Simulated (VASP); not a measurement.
# Li2CeGe (P6_3/mmc) in VASP: reference runs

Reference runs on Li2CeGe: the cell as given.

All numbers are computed with VASP 6.6.1; they aren't measurements. Logs are shortened: lines on timing, memory, paths and dates and some standing lists are left out, and cuts for length are marked.

## Step 1: Starting point

The structure is hexagonal, space group P6_3/mmc (No. 194). Conventional cell: a = 4.787 Å, b = 4.787 Å, c = 7.432 Å, α = 90.00°, β = 90.00°, γ = 120.00°. Around Ce (site symmetry -3m) lie 6 Li at 2.87 Å. Ge (site symmetry -6m2) is surrounded by 8 Li at 2.64 to 2.97 Å. Li (site symmetry 3m) has 1 Li at 2.15 Å as nearest neighbours.

The cell comes from a database or a generator and needn't be the stable form of this composition.

## Step 2: Single point, PBE, collinear spin, ferromagnetic start

INCAR

```
SYSTEM = Li2CeGe
ALGO     = Normal         ! electronic algorithm
EDIFF    = 1E-7           ! SCF threshold, eV
ENCUT    = 520            ! plane-wave cutoff, eV
GGA      = PE             ! functional
ISIF     = 2              ! what is computed and relaxed
ISMEAR   = -1             ! smearing method
ISPIN    = 2              ! spin polarisation
LASPH    = .TRUE.         ! aspherical terms in the spheres
LCHARG   = .FALSE.        ! write CHGCAR
LMAXMIX  = 6              ! l up to which the mixer works
LORBIT   = 11             ! projections on sites
LREAL    = .FALSE.        ! projectors in reciprocal space
LWAVE    = .FALSE.        ! write WAVECAR
MAGMOM   = 1 1 0 0 0 0 0 0 ! initial moments
NBANDS   = 46             ! bands
NELM     = 100            ! most SCF steps
PREC     = Accurate       ! precision mode
SIGMA    = 0.05           ! smearing width, eV
```

KPOINTS

```
k-points
0
G
  7 7 4
  0 0 0
```

POSCAR

```
Li2CeGe
1.0
    4.7870597534      0.0000000000      0.0000000000
   -2.3935298767      4.1457153559      0.0000000000
    0.0000000000      0.0000000000      7.4319140000
Ce Ge Li
2 2 4
Direct
    0.0000000000      0.0000000000      0.5000000000
    0.0000000000      0.0000000000      0.0000000000
    0.6666666667      0.3333333333      0.2500000000
    0.3333333333      0.6666666667      0.7500000000
    0.3333333333      0.6666666667      0.1052220000
    0.6666666667      0.3333333333      0.6052220000
    0.6666666667      0.3333333333      0.8947780000
    0.3333333333      0.6666666667      0.3947780000
```

Potentials or basis: VASP PAW PBE potentials, release 64 (Ce, Ge_d, Li_sv).

Command:

```console
$ cat potpaw_PBE.64/Ce/POTCAR potpaw_PBE.64/Ge_d/POTCAR potpaw_PBE.64/Li_sv/POTCAR > POTCAR
$ mpirun -np 1 vasp_std > vasp.out
```

OUTCAR:

```text
SYSTEM = Li2CeGe
   EDIFF = 1E-7
   ENCUT = 520
   GGA = PE
   ISIF = 2
   ISMEAR = -1
   ISPIN = 2
   LASPH = .TRUE.
   LORBIT = 11
   LREAL = .FALSE.
   NELM = 100
   PREC = Accurate

 ion  position               nearest neighbor table
   1  0.000  0.000  0.500-   6 2.87   8 2.87   6 2.87   8 2.87   6 2.87   8 2.87
   2  0.000  0.000  0.000-   5 2.87   7 2.87   7 2.87   5 2.87   7 2.87   5 2.87
   3  0.667  0.333  0.250-   6 2.64   7 2.64
   4  0.333  0.667  0.750-   5 2.64   8 2.64
   5  0.333  0.667  0.105-   8 2.15   4 2.64   2 2.87   2 2.87   2 2.87
   6  0.667  0.333  0.605-   7 2.15   3 2.64   1 2.87   1 2.87   1 2.87
   7  0.667  0.333  0.895-   6 2.15   3 2.64   2 2.87   2 2.87   2 2.87
   8  0.333  0.667  0.395-   5 2.15   4 2.64   1 2.87   1 2.87   1 2.87

  LATTYP: Found a hexagonal cell.
 ALAT       =     4.7870597534
 C/A-ratio  =     1.5525007798

  Lattice vectors:

 A1 = (   4.7870597534,   0.0000000000,   0.0000000000)
 A2 = (  -2.3935298767,   4.1457153559,   0.0000000000)
 A3 = (   0.0000000000,   0.0000000000,   7.4319140000)

Analysis of symmetry for initial positions (statically):
=====================================================================
 Subroutine PRICEL returns:
 Original cell was already a primitive cell.

 Routine SETGRP: Setting up the symmetry group for a
 hexagonal supercell.

 Subroutine GETGRP returns: Found 24 space group operations
 (whereof 12 operations were pure point group operations)
 out of a pool of 24 trial point group operations.

The static configuration has the point symmetry D_3d.
 The point group associated with its full space group is D_6h.

Analysis of symmetry for dynamics (positions and initial velocities):
=====================================================================
 Subroutine PRICEL returns:
 Original cell was already a primitive cell.

 Routine SETGRP: Setting up the symmetry group for a
 hexagonal supercell.

 Subroutine GETGRP returns: Found 24 space group operations
 (whereof 12 operations were pure point group operations)
 out of a pool of 24 trial point group operations.

The dynamic configuration has the point symmetry D_3d.
 The point group associated with its full space group is D_6h.

Analysis of structural, dynamic, and magnetic symmetry:
=====================================================================
 Subroutine PRICEL returns:
 Original cell was already a primitive cell.

 Routine SETGRP: Setting up the symmetry group for a
 hexagonal supercell.

 Subroutine GETGRP returns: Found 24 space group operations
 (whereof 12 operations were pure point group operations)
 out of a pool of 24 trial point group operations.

The overall configuration has the point symmetry D_3d.
 The point group associated with its full space group is D_6h.

 Subroutine INISYM returns: Found 24 space group operations
 (whereof 12 operations are pure point group operations),
 and found     1 'primitive' translations

----------------------------------------------------------------------------------------

                                     Primitive cell

  volume of cell :     147.4922

  direct lattice vectors                    reciprocal lattice vectors
     4.787059753  0.000000000  0.000000000     0.208896494  0.120606447  0.000000000
    -2.393529877  4.145715356  0.000000000     0.000000000  0.241212894  0.000000000
     0.000000000  0.000000000  7.431914000     0.000000000  0.000000000  0.134554840

  length of vectors
     4.787059753  4.787059753  7.431914000     0.241212894  0.241212894  0.134554840

  position of ions in fractional coordinates (direct lattice)
     0.000000000  0.000000000  0.500000000
     0.000000000  0.000000000  0.000000000
     0.666666667  0.333333333  0.250000000
     0.333333333  0.666666667  0.750000000
     0.333333333  0.666666667  0.105222000
     0.666666667  0.333333333  0.605222000
     0.666666667  0.333333333  0.894778000
     0.333333333  0.666666667  0.394778000
[... 66 lines left out ...]
   total plane-waves  NPLWV =  72576
   dimension x,y,z NGX =    36 NGY =   36 NGZ =   56
   dimension x,y,z NGXF=    72 NGYF=   72 NGZF=  112
   ions per type =               2   2   4
   NGX,Y,Z   is equivalent  to a cutoff of  12.50, 12.50, 12.53 a.u.
   NGXF,Y,Z  is equivalent  to a cutoff of  25.00, 25.00, 25.05 a.u.
 SYSTEM =  Li2CeGe
   PREC   = accura    normal or accurate (medium, high low for compatibility)
   ISTART =      0    job   : 0-new  1-cont  2-samecut
   ICHARG =      2    charge: 1-file 2-atom 10-const
   ISPIN  =      2    spin polarized calculation?
   LNONCOLLINEAR =      F non collinear calculations
   LSORBIT =      F    spin-orbit coupling
   LASPH  =      T    aspherical Exc in radial PAW
   ENCUT  =  520.0 eV  38.22 Ry    6.18 a.u.   8.90  8.90 13.82*2*pi/ulx,y,z
   NELM   =    100;   NELMIN=  2; NELMDL= -5     # of ELM steps
   EDIFF  = 0.1E-06   stopping-criterion for ELM
   LREAL  =      F    real-space projection
   EDIFFG = 0.1E-05   stopping-criterion for IOM
   NSW    =      0    number of steps for IOM
   IBRION =     -1    ionic relax: 0-MD 1-quasi-New 2-CG
   NFREE  =      0    steps in history (QN), initial steepest desc. (CG)
   ISIF   =      2    stress and relaxation
   ISYM   =      2    0-nonsym 1-usesym 2-fastsym
   POTIM  = 0.5000    time-step for ionic-motion
   TEBEG  =    0.0;   TEEND  =   0.0 temperature during run
   PSTRESS=    0.0 pullay stress
   NELECT =      64.0000    total number of electrons
   NUPDOWN=      -1.0000    fix difference up-down
   EMIN   =  10.00;   EMAX   =-10.00  energy-range for DOS
   EFERMI =   0.00;   METHOD = LEGACY
   ISMEAR =    -1;   SIGMA  =   0.05  broadening in eV -4-tet -1-fermi 0-gaus
   EFERMI_NEDOS =   21; number of points for ismear=-14 and -15
   IALGO  =     38    algorithm
   IMIX   =      4    mixing-type and parameters
     AMIX     =   0.40;   BMIX     =  1.00
     AMIX_MAG =   1.60;   BMIX_MAG =  1.00
  volume/ion in A,a.u.               =      18.44       124.42
  Fermi-wavevector in a.u.,A,eV,Ry     =   1.239401  2.342128 20.900109  1.536115
  Thomas-Fermi vector in A             =   2.373886
   LORBIT       =     11    0 simple, 1 ext, 2 COOP (PROOUT), +10 PAW based schemes
   GGA     = PE    functional components
   LHFCALC =     F    Hartree Fock is set to
   AEXX    =    0.0000 exact exchange contribution
   IVDW    =     0    specifies the selected vdW correction
   LEPSILON=     F    determine dielectric tensor
   LRPA    =     F    only Hartree local field effects (RPA)
 spin polarized calculation
  energy-cutoff  :      520.00
  volume of cell :      147.49
 maximum number of plane-waves:      4004
 NGX is ok and might be reduce to    36
   NGX = 17   NGY = 17   NGZ = 27

 number of electron      64.0000035 magnetization       2.8644571

 Free energy of the ion-electron system (eV)
  ---------------------------------------------------
  ext. energy  EPLUGINS =         0.00000000
  ---------------------------------------------------
  free energy    TOTEN  =       -30.50290896 eV

  energy without entropy =      -30.40638819  energy(sigma->0) =      -30.45464857

 E-fermi :   6.0864     XC(G=0): -10.0235

 val. band max:        6.0806252351   @ k =   0.4286  -0.0000   0.0000
 cond. band min:       6.0893631926   @ k =   0.2857   0.2857   0.5000
 fundamental gap:      0.0087379576
 Fermi energy:         6.0864300440

 spin component 1

 k-point     1 :       0.0000    0.0000    0.0000
  band No.  band energies     occupation
      1     -40.7419      1.00000
      2     -40.7344      1.00000
      3     -40.6501      1.00000
      4     -40.6428      1.00000
      5     -28.8738      1.00000
      6     -28.8183      1.00000
[... 1117 lines left out ...]
     43       6.5947      0.00004
     44       6.5947      0.00004
 Fermi energy:         6.0864300440

 spin component 2

 k-point     1 :       0.0000    0.0000    0.0000
  band No.  band energies     occupation
      1     -40.7259      1.00000
      2     -40.7186      1.00000
      3     -40.6337      1.00000
      4     -40.6267      1.00000
      5     -28.3320      1.00000
      6     -28.2760      1.00000
[... 1117 lines left out ...]
     43       7.3161      0.00000
     44       7.3161      0.00000
 [bands above 44 left out]

------------------------ aborting loop because EDIFF is reached ----------------------------------------

  FORCE on cell =-STRESS in cart. coord.  units (eV):
  Direction    XX          YY          ZZ          XY          YZ          ZX
  --------------------------------------------------------------------------------------
  -------------------------------------------------------------------------------------
  Total       -0.0065088     -0.0065088      0.0372960      0.0000000     -0.0000000      0.0000000
  in kB       -0.0707034     -0.0707034      0.4051390      0.0000000     -0.0000000      0.0000000
  external PRESSURE =       0.0879107 kB  Pullay stress =       0.0000000 kB

 VOLUME and BASIS-vectors are now :
 -----------------------------------------------------------------------------
  energy-cutoff  :      520.00
  volume of cell :      147.49
      direct lattice vectors                 reciprocal lattice vectors
     4.787059753  0.000000000  0.000000000     0.208896494  0.120606447  0.000000000
    -2.393529877  4.145715356  0.000000000     0.000000000  0.241212894  0.000000000
     0.000000000  0.000000000  7.431914000     0.000000000  0.000000000  0.134554840

 POSITION                                       TOTAL-FORCE (eV/Angst)
 -----------------------------------------------------------------------------------
      0.00000      0.00000      3.71596         0.000000     -0.000000      0.000000
      0.00000      0.00000      0.00000         0.000000     -0.000000      0.000000
      2.39353      1.38191      1.85798        -0.000000     -0.000000     -0.000000
     -0.00000      2.76381      5.57394         0.000000     -0.000000      0.000000
     -0.00000      2.76381      0.78200         0.000000      0.000000     -0.012708
      2.39353      1.38191      4.49796        -0.000000     -0.000000     -0.012708
      2.39353      1.38191      6.64991         0.000000     -0.000000      0.012708
     -0.00000      2.76381      2.93396        -0.000000     -0.000000      0.012708
 -----------------------------------------------------------------------------------
    total drift:                                0.000000      0.000000     -0.000000

  FREE ENERGIE OF THE ION-ELECTRON SYSTEM (eV)
  ---------------------------------------------------
  free  energy   TOTEN  =       -30.5029089598 eV

  energy  without entropy=      -30.4063881863  energy(sigma->0) =      -30.45464857

 total charge

# of ion       s       p       d       f       tot
--------------------------------------------------
    1        2.051   5.658   0.895   1.099   9.703
    2        2.051   5.658   0.895   1.099   9.703
    3        1.106   1.206   9.978   0.000  12.289
    4        1.106   1.206   9.978   0.000  12.289
    5        2.039   0.081   0.000   0.000   2.120
    6        2.039   0.081   0.000   0.000   2.120
    7        2.039   0.081   0.000   0.000   2.120
    8        2.039   0.081   0.000   0.000   2.120
--------------------------------------------------
tot         14.471  14.051  21.745   2.199  52.465

 magnetization (x)

# of ion       s       p       d       f       tot
--------------------------------------------------
    1        0.002  -0.002   0.167   0.966   1.133
    2        0.002  -0.002   0.167   0.966   1.133
    3       -0.005  -0.028   0.009   0.000  -0.024
    4       -0.005  -0.028   0.009   0.000  -0.024
    5        0.003   0.005   0.000   0.000   0.008
    6        0.003   0.005   0.000   0.000   0.008
    7        0.003   0.005   0.000   0.000   0.008
    8        0.003   0.005   0.000   0.000   0.008
--------------------------------------------------
tot          0.005  -0.040   0.352   1.932   2.248
```

Wall time 6.9 min (1 thread of Intel Xeon Platinum 8488C (Sapphire Rapids), shared host); peak memory 0.47 GiB.

Results:

| Item | Value |
| --- | --- |
| Free energy | -30.5029 eV |
| Largest force | 0.013 eV/Å |
| Band gap on the k mesh | none (metal or under the smearing width) |
| Net moment | 2.86 μB per cell |
| Site moments | Ce +1.13; Ge -0.02; Li +0.01 μB |
| Valence electrons inside the program's atomic spheres | Ce 9.70; Ge 12.29; Li 2.12 |

Forces on the atoms (eV/Å):
```
Ce   0.000  0.000  0.000
Ce   0.000  0.000  0.000
Ge   0.000  0.000  0.000
Ge   0.000  0.000  0.000
Li   0.000  0.000 -0.013
Li   0.000  0.000 -0.013
Li   0.000  0.000  0.013
Li   0.000  0.000  0.013
```

Levels at points of the mesh, in eV from the Fermi level:
Spin up:
| k point | band 31 | band 32 | band 33 | band 34 | band 35 | band 36 | band 37 | band 38 |
| --- | --- | --- | --- | --- | --- | --- | --- | --- |
| (0.00, 0.00, 0.00) | -0.62 | -0.53 | -0.53 | -0.45 | -0.45 | 0.08 | 0.08 | 0.15 |
| (0.00, 0.00, 0.50) | -0.13 | -0.13 | -0.13 | -0.13 | 0.15 | 0.15 | 0.16 | 0.16 |
Spin down:
| k point | band 26 | band 27 | band 28 | band 29 | band 30 | band 31 | band 32 | band 33 | band 34 | band 35 |
| --- | --- | --- | --- | --- | --- | --- | --- | --- | --- | --- |
| (0.00, 0.00, 0.00) | -2.53 | -2.53 | -0.67 | -0.53 | -0.46 | -0.46 | -0.21 | -0.21 | -0.11 | -0.11 |
| (0.00, 0.00, 0.50) | -2.52 | -1.91 | -1.91 | -1.91 | -1.91 | 0.42 | 0.42 | 0.42 | 0.42 | 0.50 |

Caveat: the cutoff is under 1.25 times the usual one of these potentials, so pressure, stress and relaxed cells hold a basis-set (Pulay) error; the magnetic or orbital state may not be the lowest; spin-orbit coupling is left out, which moves the levels of the heavy elements; without U or exact exchange the f levels are misplaced, which can close gaps and shift moments and volumes. The state reached can hang on the start; a lower one may exist.
